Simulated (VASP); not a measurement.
## Sc8Cl7 (a cell with a defect): single point with PBE

The system is Sc8Cl7 (a cell with a defect).

```
Cl Sc
1.0
     7.04027    0.00000    0.00000
    -3.52014    6.09706    0.00000
    -1.76007    1.01618    9.02417
Cl Sc
7 8
Direct
  0.88246 0.24547 0.87852
  0.32054 0.20669 0.81833
  0.17161 0.74823 0.18439
  0.34122 0.75559 0.81721
  0.67610 0.28451 0.17951
  0.65474 0.74443 0.18198
  0.83264 0.74466 0.81574
  0.12912 0.42730 0.67146
  0.37314 0.06343 0.34818
  0.11455 0.91338 0.61787
  0.39198 0.59707 0.38489
  0.64011 0.42406 0.66351
  0.85848 0.06406 0.33834
  0.61472 0.90401 0.62733
  0.88568 0.59024 0.37618
```

```json
{"Program": "VASP 6.6.1", "Task": "single point", "Functional": "PBE", "Potentials or basis": "VASP PAW PBE potentials, release 64 (Cl, Sc_sv)", "Cutoff": "520 eV", "k mesh": "2 × 2 × 2", "Occupations": "methfessel-paxton, width 0.15 eV", "Spin": "no spin polarisation", "Dipole correction": "no", "Further INCAR settings": "LREAL = Auto; ALGO = Fast; EDIFF = 1e-07; NBANDS = 82"}
```

The pressure is -0.6 GPa. The largest force is 0.859 eV/Å and the band gap on the k mesh is none (metal or under the smearing width).

Forces in eV/Å, atoms in the order of the input:
```
Cl  -0.420 -0.097 -0.743
Cl  -0.029 -0.006  0.074
Cl   0.039  0.033 -0.028
Cl  -0.020 -0.048  0.079
Cl   0.081 -0.017  0.008
Cl   0.038  0.092 -0.002
Cl   0.044 -0.016  0.103
Sc   0.049  0.007 -0.145
Sc   0.051  0.025  0.105
Sc   0.026  0.015  0.054
Sc   0.042  0.013  0.081
Sc   0.086 -0.032  0.049
Sc  -0.040  0.010  0.260
Sc   0.020 -0.001  0.097
Sc   0.033  0.020  0.007
```

Stress tensor (GPa, compression positive):
```
-0.01  0.08 -0.96
 0.08 -1.52 -0.34
-0.96 -0.34 -0.21
```

Levels at points of the mesh, in eV from the Fermi level:
| k point | band 65 | band 66 | band 67 | band 68 | band 69 | band 70 | band 71 | band 72 |
| --- | --- | --- | --- | --- | --- | --- | --- | --- |
| (0.00, 0.00, 0.00) | -0.48 | -0.37 | -0.35 | -0.22 | -0.17 | 0.01 | 0.11 | 0.69 |
| (0.50, 0.00, 0.00) | -0.37 | -0.27 | -0.13 | -0.10 | 0.05 | 0.14 | 0.36 | 0.54 |
| (0.00, 0.50, 0.00) | -0.43 | -0.42 | -0.19 | -0.12 | 0.15 | 0.20 | 0.53 | 0.61 |
| (0.50, 0.50, 0.00) | -0.34 | -0.26 | -0.14 | -0.10 | 0.07 | 0.14 | 0.41 | 0.55 |
| (0.00, 0.00, 0.50) | -0.47 | -0.38 | -0.37 | -0.25 | -0.19 | -0.05 | 0.03 | 0.72 |
| (0.50, 0.00, 0.50) | -0.36 | -0.26 | -0.13 | -0.10 | 0.07 | 0.17 | 0.38 | 0.51 |
| (0.00, 0.50, 0.50) | -0.45 | -0.42 | -0.19 | -0.11 | 0.15 | 0.20 | 0.51 | 0.59 |
| (0.50, 0.50, 0.50) | -0.34 | -0.25 | -0.14 | -0.10 | 0.09 | 0.13 | 0.40 | 0.56 |

Run time: 19 min on 1 thread of Intel(R) Xeon(R) Platinum 8488C (Sapphire Rapids), on a shared host, peak memory 0.53 GiB.

Caveat: the k mesh is coarse (spacing up to 0.52 Å⁻¹), so the values aren't converged; an odd number of electrons without spin polarisation forces a metal; a magnetic or distorted state may lie lower.
